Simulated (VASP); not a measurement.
# CrTe2 (P-3m1) in VASP: notebook, part 2 of 2

VASP 6.6.1. Earlier steps stand in the parts before.

### Step 3. Single point, r2SCAN, collinear spin, ferromagnetic start

This run uses another cell than the first one, of 26.71 Å³/atom.

The input, POSCAR:

```
CrTe2
1.0
    3.8632595901      0.0000000000      0.0000000000
   -1.9316297951      3.3456809465      0.0000000000
    0.0000000000      0.0000000000      6.1995532122
Cr Te
1 2
Direct
    0.0000000000      0.0000000000      0.5000000000
    0.3333333300      0.6666666700      0.2521245300
    0.6666666700      0.3333333300      0.7478754700
```

The input, INCAR.step1:

```
SYSTEM = CrTe2
ALGO = Normal
EDIFF = 1E-4
ENCUT = 520
GGA = PE
ISMEAR = 0
ISPIN = 2
LASPH = .True.
LCHARG = .False.
LMAXMIX = 4
LREAL = .False.
LWAVE = .True.
MAGMOM = 3 0 0
NBANDS = 23
NELM = 150
PREC = Accurate
SIGMA = 0.05
```

The input, INCAR.step2:

```
SYSTEM = CrTe2
ALGO = Normal
EDIFF = 1E-6
ENCUT = 520
ISIF = 2
ISMEAR = 0
ISPIN = 2
ISTART = 1
LASPH = .True.
LCHARG = .False.
LMAXMIX = 4
LMIXTAU = .True.
LORBIT = 11
LREAL = .False.
LWAVE = .False.
MAGMOM = 3 0 0
METAGGA = R2SCAN
NBANDS = 23
NELM = 150
PREC = Accurate
SIGMA = 0.05
```

The input, KPOINTS:

```
k-points
0
Gamma
  9 9 6
  0 0 0
```

Potentials or basis: VASP PAW PBE potentials, release 64 (Cr_pv, Te).

On the command line:

```bash
$ cat potpaw_PBE.64/Cr_pv/POTCAR potpaw_PBE.64/Te/POTCAR > POTCAR
$ cp INCAR.step1 INCAR
$ mpirun -np 1 vasp_std > vasp.out
$ cp INCAR.step2 INCAR
$ mpirun -np 1 vasp_std > vasp.out
```

OUTCAR:

```text
SYSTEM = CrTe2
   EDIFF = 1E-6
   ENCUT = 520
   ISIF = 2
   ISMEAR = 0
   ISPIN = 2
   ISTART = 1
   LASPH = .True.
   LORBIT = 11
   LREAL = .False.
   METAGGA = R2SCAN
   NELM = 150
   PREC = Accurate

 ion  position               nearest neighbor table
   1  0.000  0.000  0.500-   2 2.71   3 2.71   3 2.71   2 2.71   3 2.71   2 2.71
   2  0.333  0.667  0.252-   1 2.71   1 2.71   1 2.71
   3  0.667  0.333  0.748-   1 2.71   1 2.71   1 2.71

  LATTYP: Found a hexagonal cell.
 ALAT       =     3.8632595901
 C/A-ratio  =     1.6047467346

  Lattice vectors:

 A1 = (   3.8632595901,   0.0000000000,   0.0000000000)
 A2 = (  -1.9316297951,   3.3456809465,   0.0000000000)
 A3 = (   0.0000000000,   0.0000000000,   6.1995532122)

Analysis of symmetry for initial positions (statically):
=====================================================================
 Subroutine PRICEL returns:
 Original cell was already a primitive cell.

 Routine SETGRP: Setting up the symmetry group for a
 hexagonal supercell.

 Subroutine GETGRP returns: Found 12 space group operations
 (whereof 12 operations were pure point group operations)
 out of a pool of 24 trial point group operations.

The static configuration has the point symmetry D_3d.

Analysis of symmetry for dynamics (positions and initial velocities):
=====================================================================
 Subroutine PRICEL returns:
 Original cell was already a primitive cell.

 Routine SETGRP: Setting up the symmetry group for a
 hexagonal supercell.

 Subroutine GETGRP returns: Found 12 space group operations
 (whereof 12 operations were pure point group operations)
 out of a pool of 24 trial point group operations.

The dynamic configuration has the point symmetry D_3d.

Analysis of structural, dynamic, and magnetic symmetry:
[... 155 lines left out ...]
  ---------------------------------------------------
  ext. energy  EPLUGINS =         0.00000000
  ---------------------------------------------------
  free energy    TOTEN  =       -66.98548644 eV

  energy without entropy =      -66.98398114  energy(sigma->0) =      -66.98473379

 E-fermi :   5.8252     XC(G=0): -10.2573

 val. band max:        5.8225485977   @ k =   0.3333   0.0000   0.5000
 cond. band min:       5.8357296290   @ k =   0.3333   0.0000   0.3333
 fundamental gap:      0.0131810313
 Fermi energy:         5.8251612999

 spin component 1

 k-point     1 :       0.0000    0.0000    0.0000
  band No.  band energies     occupation
      1     -39.8198      1.00000
      2     -39.8197      1.00000
      3     -39.8120      1.00000
      4      -6.6278      1.00000
      5      -4.6561      1.00000
      6       0.8398      1.00000
[... 613 lines left out ...]
     22      14.8220      0.00000
     23      15.9118      0.00000

 [... further k-points ...]

 spin component 2

 k-point     1 :       0.0000    0.0000    0.0000
  band No.  band energies     occupation
      1     -35.8958      1.00000
      2     -35.8593      1.00000
      3     -35.8591      1.00000
      4      -6.9175      1.00000
      5      -5.0655      1.00000
      6       0.9629      1.00000
[... 613 lines left out ...]
     22      15.0648      0.00000
     23      16.4503      0.00000

 [... further k-points ...]

------------------------ aborting loop because EDIFF is reached ----------------------------------------

  FORCE on cell =-STRESS in cart. coord.  units (eV):
  Direction    XX          YY          ZZ          XY          YZ          ZX
  --------------------------------------------------------------------------------------
  -------------------------------------------------------------------------------------
  Total       -0.0129604     -0.0129604      0.0752342      0.0000000      0.0000000      0.0000000
  in kB       -0.2591367     -0.2591367      1.5042750      0.0000000      0.0000000      0.0000000
  external PRESSURE =       0.3286672 kB  Pullay stress =       0.0000000 kB

 VOLUME and BASIS-vectors are now :
 -----------------------------------------------------------------------------
  energy-cutoff  :      520.00
  volume of cell :       80.13
      direct lattice vectors                 reciprocal lattice vectors
     3.863259590  0.000000000  0.000000000     0.258848772  0.149446408  0.000000000
    -1.931629795  3.345680946  0.000000000     0.000000000  0.298892816  0.000000000
     0.000000000  0.000000000  6.199553212     0.000000000  0.000000000  0.161301946

 POSITION                                       TOTAL-FORCE (eV/Angst)
 -----------------------------------------------------------------------------------
      0.00000      0.00000      3.09978         0.000000      0.000000     -0.000000
     -0.00000      2.23045      1.56306        -0.000000     -0.000000      0.015096
      1.93163      1.11523      4.63649         0.000000      0.000000     -0.015096
 -----------------------------------------------------------------------------------
    total drift:                                0.000000      0.000000      0.000000

  FREE ENERGIE OF THE ION-ELECTRON SYSTEM (eV)
  ---------------------------------------------------
  free  energy   TOTEN  =       -66.9854864368 eV

  energy  without entropy=      -66.9839811377  energy(sigma->0) =      -66.98473379

 total charge

# of ion       s       p       d       tot
------------------------------------------
    1        0.413   6.231   4.107  10.751
    2        1.389   2.000   0.037   3.425
    3        1.389   2.000   0.037   3.425
--------------------------------------------------
tot          3.191  10.230   4.180  17.602

 magnetization (x)

# of ion       s       p       d       tot
------------------------------------------
    1        0.086   0.030   2.952   3.068
    2       -0.011  -0.263   0.006  -0.268
    3       -0.011  -0.263   0.006  -0.268
--------------------------------------------------
tot          0.063  -0.495   2.964   2.531
```

OUTCAR.step1:

```text
SYSTEM = CrTe2
   EDIFF = 1E-4
   ENCUT = 520
   GGA = PE
   ISMEAR = 0
[... 1496 lines left out ...]
      0.00000      0.00000      3.09978         0.000000      0.000000      0.000000
     -0.00000      2.23045      1.56306        -0.000000      0.000000      0.026043
      1.93163      1.11523      4.63649         0.000000     -0.000000     -0.026043
 -----------------------------------------------------------------------------------
    total drift:                                0.000000      0.000000      0.000000

  FREE ENERGIE OF THE ION-ELECTRON SYSTEM (eV)
  ---------------------------------------------------
  free  energy   TOTEN  =       -16.3907841654 eV

  energy  without entropy=      -16.3890302955  energy(sigma->0) =      -16.38990723
```

OSZICAR.step1:

```text
N       E                     dE             d eps       ncg     rms          rms(c)
DAV:   1     0.146180522444E+03    0.14618E+03   -0.11743E+04  6320   0.919E+02
DAV:   2    -0.996427488544E+01   -0.15614E+03   -0.15012E+03  6231   0.232E+02
DAV:   3    -0.174649870857E+02   -0.75007E+01   -0.74164E+01  7119   0.530E+01
DAV:   4    -0.175996452065E+02   -0.13466E+00   -0.13439E+00  7136   0.686E+00
DAV:   5    -0.176033764848E+02   -0.37313E-02   -0.37150E-02  7988   0.108E+00    0.146E+01
DAV:   6    -0.244472074381E+02   -0.68438E+01   -0.93185E+01  6565   0.449E+01    0.337E+01
DAV:   7    -0.161269393832E+02    0.83203E+01   -0.65096E+01  6464   0.474E+01    0.766E+00
DAV:   8    -0.163185312144E+02   -0.19159E+00   -0.12821E+00  6586   0.597E+00    0.367E+00
DAV:   9    -0.163781614824E+02   -0.59630E-01   -0.34334E-01  6735   0.276E+00    0.143E+00
DAV:  10    -0.163875428440E+02   -0.93814E-02   -0.53497E-02  6661   0.988E-01    0.696E-01
DAV:  11    -0.163896488379E+02   -0.21060E-02   -0.43837E-03  6678   0.399E-01    0.418E-01
DAV:  12    -0.163906263818E+02   -0.97754E-03   -0.16743E-03  6727   0.266E-01    0.158E-01
DAV:  13    -0.163907558720E+02   -0.12949E-03   -0.45460E-04  6179   0.107E-01    0.596E-02
DAV:  14    -0.163907841654E+02   -0.28293E-04   -0.78318E-05  3923   0.374E-02
   1 F= -.16390784E+02 E0= -.16389907E+02  d E =-.175387E-02  mag=     2.4098
```

Run time: 23 min. Hardware: 1 thread of Intel Xeon 8259CL, shared host; peak memory 0.37 GiB.

What came out:

| Quantity | Value |
| --- | --- |
| Free energy | -66.9855 eV |
| Pressure | 0.0 GPa |
| Largest force | 0.015 eV/Å |
| Net moment | 2.46 μB per cell |
| Site moments | Cr +3.07; Te -0.27 μB |
| Valence electrons inside the program's atomic spheres | Cr 10.75; Te 3.42 |

Forces on the atoms (eV/Å):
```
Cr   0.000  0.000  0.000
Te   0.000  0.000  0.015
Te   0.000  0.000 -0.015
```

Stress tensor (GPa, compression positive):
```
-0.03  0.00  0.00
 0.00 -0.03  0.00
 0.00  0.00  0.15
```

Caveat: the PAW data sets were made with another functional, which shifts forces and pressure a little; spin-orbit coupling is left out, which moves the levels of the heavy elements; a cell with one magnetic atom can't hold antiferromagnetic order, which such compounds often take.
